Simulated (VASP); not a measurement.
LuF3, 4 atoms in the cell. Symmetry: P-3m1, No. 164, trigonal system. The conventional cell has a = 3.816 Å, b = 3.816 Å, c = 4.207 Å, α = 90.00°, β = 90.00°, γ = 120.00°. Lu (site symmetry -3m) is surrounded by 8 F at 2.10 to 2.25 Å. F (site symmetry 3m) is surrounded by 3 Lu at 2.25 Å and 3 F at 2.39 Å. F (site symmetry -3m) has 2 Lu at 2.10 Å as nearest neighbours. The cell comes from a database or a generator and needn't be the stable form of this composition.

* Program: VASP 6.6.1
* Task: single point
* Functional: PBE
* Potentials or basis: VASP PAW PBE potentials, release 64 (Lu, F)
* Cutoff: 520 eV
* k mesh: 5 × 5 × 4
* Occupations: gaussian, width 0.01 eV
* Spin: no spin polarisation
* Dipole correction: no
* Further INCAR settings: ALGO = Fast; EDIFF = 1e-06; NBANDS = 31

Potentials or basis: VASP PAW PBE potentials, release 64 (Lu, F).

Launch:

```sh
$ cat potpaw_PBE.64/Lu/POTCAR potpaw_PBE.64/F/POTCAR > POTCAR
$ mpirun -np 1 vasp_std > vasp.out
```

Hardware: 1 thread of Intel(R) Xeon(R) Platinum 8488C (Sapphire Rapids) (shared host).

Task: Estimate the wall time of this run.

Result: It took 43 s on 1 thread of Intel(R) Xeon(R) Platinum 8488C (Sapphire Rapids), on a shared host, peak memory 0.17 GiB. Counts: scf iterations 26, k points 17.
